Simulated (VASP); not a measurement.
# TaTi (Cmmm) in VASP: further runs

TaTi is run at these levels: PBEsol; tasks: single point.

Program: VASP 6.6.1. These are calculated values, not measurements. Logs are shortened: lines on timing, memory, paths and dates and some standing lists are left out, and cuts for length are marked.

## Step 1: The cell of the first run

Symmetry: Cmmm, No. 65, orthorhombic system. Conventional cell: a = 3.266 Å, b = 4.595 Å, c = 4.684 Å, α = 90.00°, β = 90.00°, γ = 90.00°. Ti (site symmetry mmm) has 6 Ti at 2.82 to 3.27 Å and 8 Ta at 2.86 to 3.28 Å within 3.7 Å. Ta (site symmetry mmm) has 6 Ta at 2.82 to 3.27 Å and 8 Ti at 2.86 to 3.28 Å within 3.7 Å.

## Step 2: Single point, PBEsol, collinear spin

Input file INCAR:

```
PREC = Accurate
ENCUT = 520
EDIFF = 1E-6
ISMEAR = -1
SIGMA = 0.05
LREAL = F
LASPH = T
NELM = 150
ALGO = Normal
ISIF = 2
LWAVE = F
LCHARG = F
ISPIN = 2
MAGMOM = 0.3 0.3
LORBIT = 11
NUPDOWN = 0.6
LMAXMIX = 4
GGA = PS
NBANDS = 22
```

Input file KPOINTS:

```
Automatic mesh
0
Gamma
  12 12 7
```

Input file POSCAR:

```
TaTi
1.0
    1.6328756750     -2.2974926500      0.0000000000
    1.6328756750      2.2974926500      0.0000000000
    0.0000000000      0.0000000000      4.6841286900
Ti Ta
1 1
Direct
    0.5000000000      0.5000000000      0.5000000000
    0.0000000000      0.0000000000      0.0000000000
```

Potentials or basis: VASP PAW PBE potentials, release 64 (Ti_sv, Ta_pv).

Run with:

```console
$ cat potpaw_PBE.64/Ti_sv/POTCAR potpaw_PBE.64/Ta_pv/POTCAR > POTCAR
$ mpirun -np 1 vasp_std > vasp.out
```

OUTCAR:

```text
PREC = Accurate
   ENCUT = 520
   EDIFF = 1E-6
   ISMEAR = -1
   LREAL = F
   LASPH = T
   NELM = 150
   ISIF = 2
   ISPIN = 2
   LORBIT = 11
   NUPDOWN = 0.6
   GGA = PS

 ion  position               nearest neighbor table
   1  0.500  0.500  0.500-   2 2.86   2 2.86   2 2.86   2 2.86
   2  0.000  0.000  0.000-   1 2.86   1 2.86   1 2.86   1 2.86

  LATTYP: Found a base centered orthorhombic cell.
 ALAT       =     3.2657513500
 B/A-ratio  =     1.4070223993
 C/A-ratio  =     1.4343188406

  Lattice vectors:

 A1 = (   1.6328756750,  -2.2974926500,   0.0000000000)
 A2 = (   1.6328756750,   2.2974926500,   0.0000000000)
 A3 = (   0.0000000000,   0.0000000000,   4.6841286900)

Analysis of symmetry for initial positions (statically):
=====================================================================
 Subroutine PRICEL returns:
 Original cell was already a primitive cell.

 Routine SETGRP: Setting up the symmetry group for a
 base centered orthorhombic supercell.

 Subroutine GETGRP returns: Found  8 space group operations
 (whereof  8 operations were pure point group operations)
 out of a pool of  8 trial point group operations.

The static configuration has the point symmetry D_2h.

Analysis of symmetry for dynamics (positions and initial velocities):
=====================================================================
 Subroutine PRICEL returns:
 Original cell was already a primitive cell.

 Routine SETGRP: Setting up the symmetry group for a
 base centered orthorhombic supercell.

 Subroutine GETGRP returns: Found  8 space group operations
 (whereof  8 operations were pure point group operations)
 out of a pool of  8 trial point group operations.

The dynamic configuration has the point symmetry D_2h.

Analysis of structural, dynamic, and magnetic symmetry:
=====================================================================
 Subroutine PRICEL returns:
 Original cell was already a primitive cell.

 Routine SETGRP: Setting up the symmetry group for a
 base centered orthorhombic supercell.

 Subroutine GETGRP returns: Found  8 space group operations
 (whereof  8 operations were pure point group operations)
 out of a pool of  8 trial point group operations.

The overall configuration has the point symmetry D_2h.

 Subroutine INISYM returns: Found  8 space group operations
 (whereof  8 operations are pure point group operations),
 and found     1 'primitive' translations

----------------------------------------------------------------------------------------

[... 115 lines left out ...]
  Thomas-Fermi vector in A             =   2.542153
   LORBIT       =     11    0 simple, 1 ext, 2 COOP (PROOUT), +10 PAW based schemes
   GGA     = PS    functional components
   LHFCALC =     F    Hartree Fock is set to
   AEXX    =    0.0000 exact exchange contribution
   IVDW    =     0    specifies the selected vdW correction
   LEPSILON=     F    determine dielectric tensor
   LRPA    =     F    only Hartree local field effects (RPA)
 spin polarized calculation
  energy-cutoff  :      520.00
  volume of cell :       35.15
 maximum number of plane-waves:       958
 NGX is ok and might be reduce to    24
   NGX = 11   NGY = 11   NGZ = 17

 number of electron      22.9999997 magnetization       0.6000000

 Free energy of the ion-electron system (eV)
  ---------------------------------------------------
  ext. energy  EPLUGINS =         0.00000000
  ---------------------------------------------------
  free energy    TOTEN  =       -20.76082418 eV

  energy without entropy =      -20.73130584  energy(sigma->0) =      -20.74606501

 E-fermi :   6.6351     XC(G=0): -12.2302

 val. band max:        6.7233450418   @ k =   0.5000   0.1667   0.4286
 cond. band min:       6.6379593632   @ k =  -0.1667   0.0833   0.1429
 fundamental gap:     -0.0853856787
 Fermi energy:         6.7249087608

 spin component 1

 k-point     1 :       0.0000    0.0000    0.0000
  band No.  band energies     occupation
      1     -49.6646      1.00000
      2     -27.1965      1.00000
      3     -26.5715      1.00000
      4     -26.3155      1.00000
      5     -25.8279      1.00000
      6     -25.7593      1.00000
[... 589 lines left out ...]
     21      16.6687      0.00000
     22      20.9670      0.00000

 [... further k-points ...]

 spin component 2

 k-point     1 :       0.0000    0.0000    0.0000
  band No.  band energies     occupation
      1     -49.3759      1.00000
      2     -27.1218      1.00000
      3     -26.5239      1.00000
      4     -26.2837      1.00000
      5     -25.5747      1.00000
      6     -25.4833      1.00000
[... 589 lines left out ...]
     21      16.8662      0.00000
     22      21.1768      0.00000

 [... further k-points ...]

------------------------ aborting loop because EDIFF is reached ----------------------------------------

  FORCE on cell =-STRESS in cart. coord.  units (eV):
  Direction    XX          YY          ZZ          XY          YZ          ZX
  --------------------------------------------------------------------------------------
  -------------------------------------------------------------------------------------
  Total       -0.9034835     -0.8425435     -1.1030018      0.0000000      0.0000000      0.0000000
  in kB      -41.1874342    -38.4093424    -50.2829511      0.0000000      0.0000000      0.0000000
  external PRESSURE =     -43.2932426 kB  Pullay stress =       0.0000000 kB

 VOLUME and BASIS-vectors are now :
 -----------------------------------------------------------------------------
  energy-cutoff  :      520.00
  volume of cell :       35.15
      direct lattice vectors                 reciprocal lattice vectors
     1.632875675 -2.297492650  0.000000000     0.306208248 -0.217628553  0.000000000
     1.632875675  2.297492650  0.000000000     0.306208248  0.217628553  0.000000000
     0.000000000  0.000000000  4.684128690     0.000000000  0.000000000  0.213486876

 POSITION                                       TOTAL-FORCE (eV/Angst)
 -----------------------------------------------------------------------------------
      1.63288      0.00000      2.34206         0.000000      0.000000      0.000000
      0.00000      0.00000      0.00000         0.000000      0.000000      0.000000
 -----------------------------------------------------------------------------------
    total drift:                                0.000000      0.000000     -0.000000

  FREE ENERGIE OF THE ION-ELECTRON SYSTEM (eV)
  ---------------------------------------------------
  free  energy   TOTEN  =       -20.7608241763 eV

  energy  without entropy=      -20.7313058410  energy(sigma->0) =      -20.74606501

 total charge

# of ion       s       p       d       tot
------------------------------------------
    1        2.238   6.137   1.911  10.286
    2        0.381   6.141   2.411   8.933
--------------------------------------------------
tot          2.619  12.278   4.322  19.219

 magnetization (x)

# of ion       s       p       d       tot
------------------------------------------
    1        0.005   0.023   0.302   0.330
    2       -0.000   0.019   0.060   0.079
--------------------------------------------------
tot          0.005   0.042   0.362   0.409
```

OSZICAR:

```text
N       E                     dE             d eps       ncg     rms          rms(c)
DAV:   1     0.227887020084E+03    0.22789E+03   -0.11615E+04 15144   0.117E+03
DAV:   2    -0.619723166151E+01   -0.23408E+03   -0.22684E+03 15870   0.361E+02
DAV:   3    -0.223032333316E+02   -0.16106E+02   -0.15818E+02 26274   0.814E+01
DAV:   4    -0.228269583486E+02   -0.52373E+00   -0.52220E+00 17344   0.119E+01
DAV:   5    -0.228381711940E+02   -0.11213E-01   -0.11210E-01 18650   0.159E+00    0.166E+01
DAV:   6    -0.230962216217E+02   -0.25805E+00   -0.32012E+01 18046   0.282E+01    0.117E+01
DAV:   7    -0.210704422870E+02    0.20258E+01   -0.27897E+01 18368   0.202E+01    0.667E+00
DAV:   8    -0.207610828556E+02    0.30936E+00   -0.18440E+00 18168   0.862E+00    0.130E+00
DAV:   9    -0.207587695419E+02    0.23133E-02   -0.10158E-01 17862   0.244E+00    0.562E-01
DAV:  10    -0.207603485567E+02   -0.15790E-02   -0.51586E-03 18022   0.613E-01    0.225E-01
DAV:  11    -0.207608153101E+02   -0.46675E-03   -0.10895E-03 18268   0.224E-01    0.119E-01
DAV:  12    -0.207608352478E+02   -0.19938E-04   -0.34244E-04 17874   0.993E-02    0.547E-02
DAV:  13    -0.207608273977E+02    0.78501E-05   -0.57525E-05 17840   0.469E-02    0.206E-02
DAV:  14    -0.207608250112E+02    0.23865E-05   -0.88476E-06 17598   0.168E-02    0.770E-03
DAV:  15    -0.207608241763E+02    0.83488E-06   -0.32001E-06 13448   0.113E-02
   1 F= -.20760824E+02 E0= -.20746065E+02  d E =-.295183E-01  mag=     0.6000
```

stdout:

```text
POSCAR found type information on POSCAR TiTa
 POSCAR found :  2 types and       2 ions
 scaLAPACK will be used
 -----------------------------------------------------------------------------
|                                                                             |
|                                                                             |
|     You enforced a specific xc type in the INCAR file but a different       |
|     I HOPE YOU KNOW WHAT YOU ARE DOING!                                     |
|                                                                             |
 -----------------------------------------------------------------------------

 LDA part: xc-table for (Slater+PW92), standard interpolation
 POSCAR, INCAR and KPOINTS ok, starting setup
 FFT: planning ... GRIDC
 FFT: planning ... GRID_SOFT
 FFT: planning ... GRID
 WAVECAR not read
 entering main loop
```

It took 5.5 min on 1 thread of Intel Xeon 8259CL, shared host; peak memory 0.33 GiB.

Results:

| Property | Result |
| --- | --- |
| Free energy | -20.7608 eV |
| Pressure | -4.3 GPa |
| Net moment | 0.60 μB per cell |
| Site moments | Ti +0.33; Ta +0.08 μB |
| Valence electrons inside the program's atomic spheres | Ti 10.29; Ta 8.93 |

Caveat: the cell stands under tension; the PAW data sets were made with another functional, which shifts forces and pressure a little; spin-orbit coupling is left out, which moves the levels of the heavy elements; the total moment is fixed, so each spin has its own Fermi level and the state may be an excited one.

## Step 3: Single point, PBEsol, collinear spin

Input file INCAR:

```
PREC     = Accurate       # precision mode
ENCUT    = 520            # plane-wave cutoff, eV
EDIFF    = 1E-6           # SCF threshold, eV
ISMEAR   = -1             # smearing method
SIGMA    = 0.05           # smearing width, eV
LREAL    = F              # projectors in reciprocal space
LASPH    = T              # aspherical terms in the spheres
NELM     = 150            # most SCF steps
ALGO     = Normal         # electronic algorithm
ISIF     = 2              # what is computed and relaxed
LWAVE    = F              # write WAVECAR
LCHARG   = T              # write CHGCAR
ISPIN    = 2              # spin polarisation
MAGMOM   = 0.5 0.5        # initial moments
LORBIT   = 11             # projections on sites
NUPDOWN  = 1.0            # fixed moment
LMAXMIX  = 4              # l up to which the mixer works
GGA      = PS             # functional
LELF     = T              # ELF
LVHAR    = T            
NBANDS   = 22             # bands
```

KPOINTS is that of step 2.

POSCAR is that of step 2.

Potentials or basis: VASP PAW PBE potentials, release 64 (Ti_sv, Ta_pv).

Run with:

```console
$ cat potpaw_PBE.64/Ti_sv/POTCAR potpaw_PBE.64/Ta_pv/POTCAR > POTCAR
$ mpirun -np 1 vasp_std > vasp.out
```

Run time: 6.5 min. Hardware: 1 thread of Intel Xeon 8259CL, shared host; peak memory 0.33 GiB.

Results (log left out):

```
Free energy                                           : -20.7355 eV
Pressure                                              : -3.8 GPa
Net moment                                            : 1.00 μB per cell
Site moments                                          : Ti +0.54; Ta +0.14 μB
Valence electrons inside the program's atomic spheres : Ti 10.29; Ta 8.93
```

Stress tensor (GPa, compression positive):
```
-3.14  0.00  0.00
 0.00 -3.66  0.00
 0.00  0.00 -4.53
```

Caveat: the cell stands under tension; the PAW data sets were made with another functional, which shifts forces and pressure a little; spin-orbit coupling is left out, which moves the levels of the heavy elements; the total moment is fixed, so each spin has its own Fermi level and the state may be an excited one.
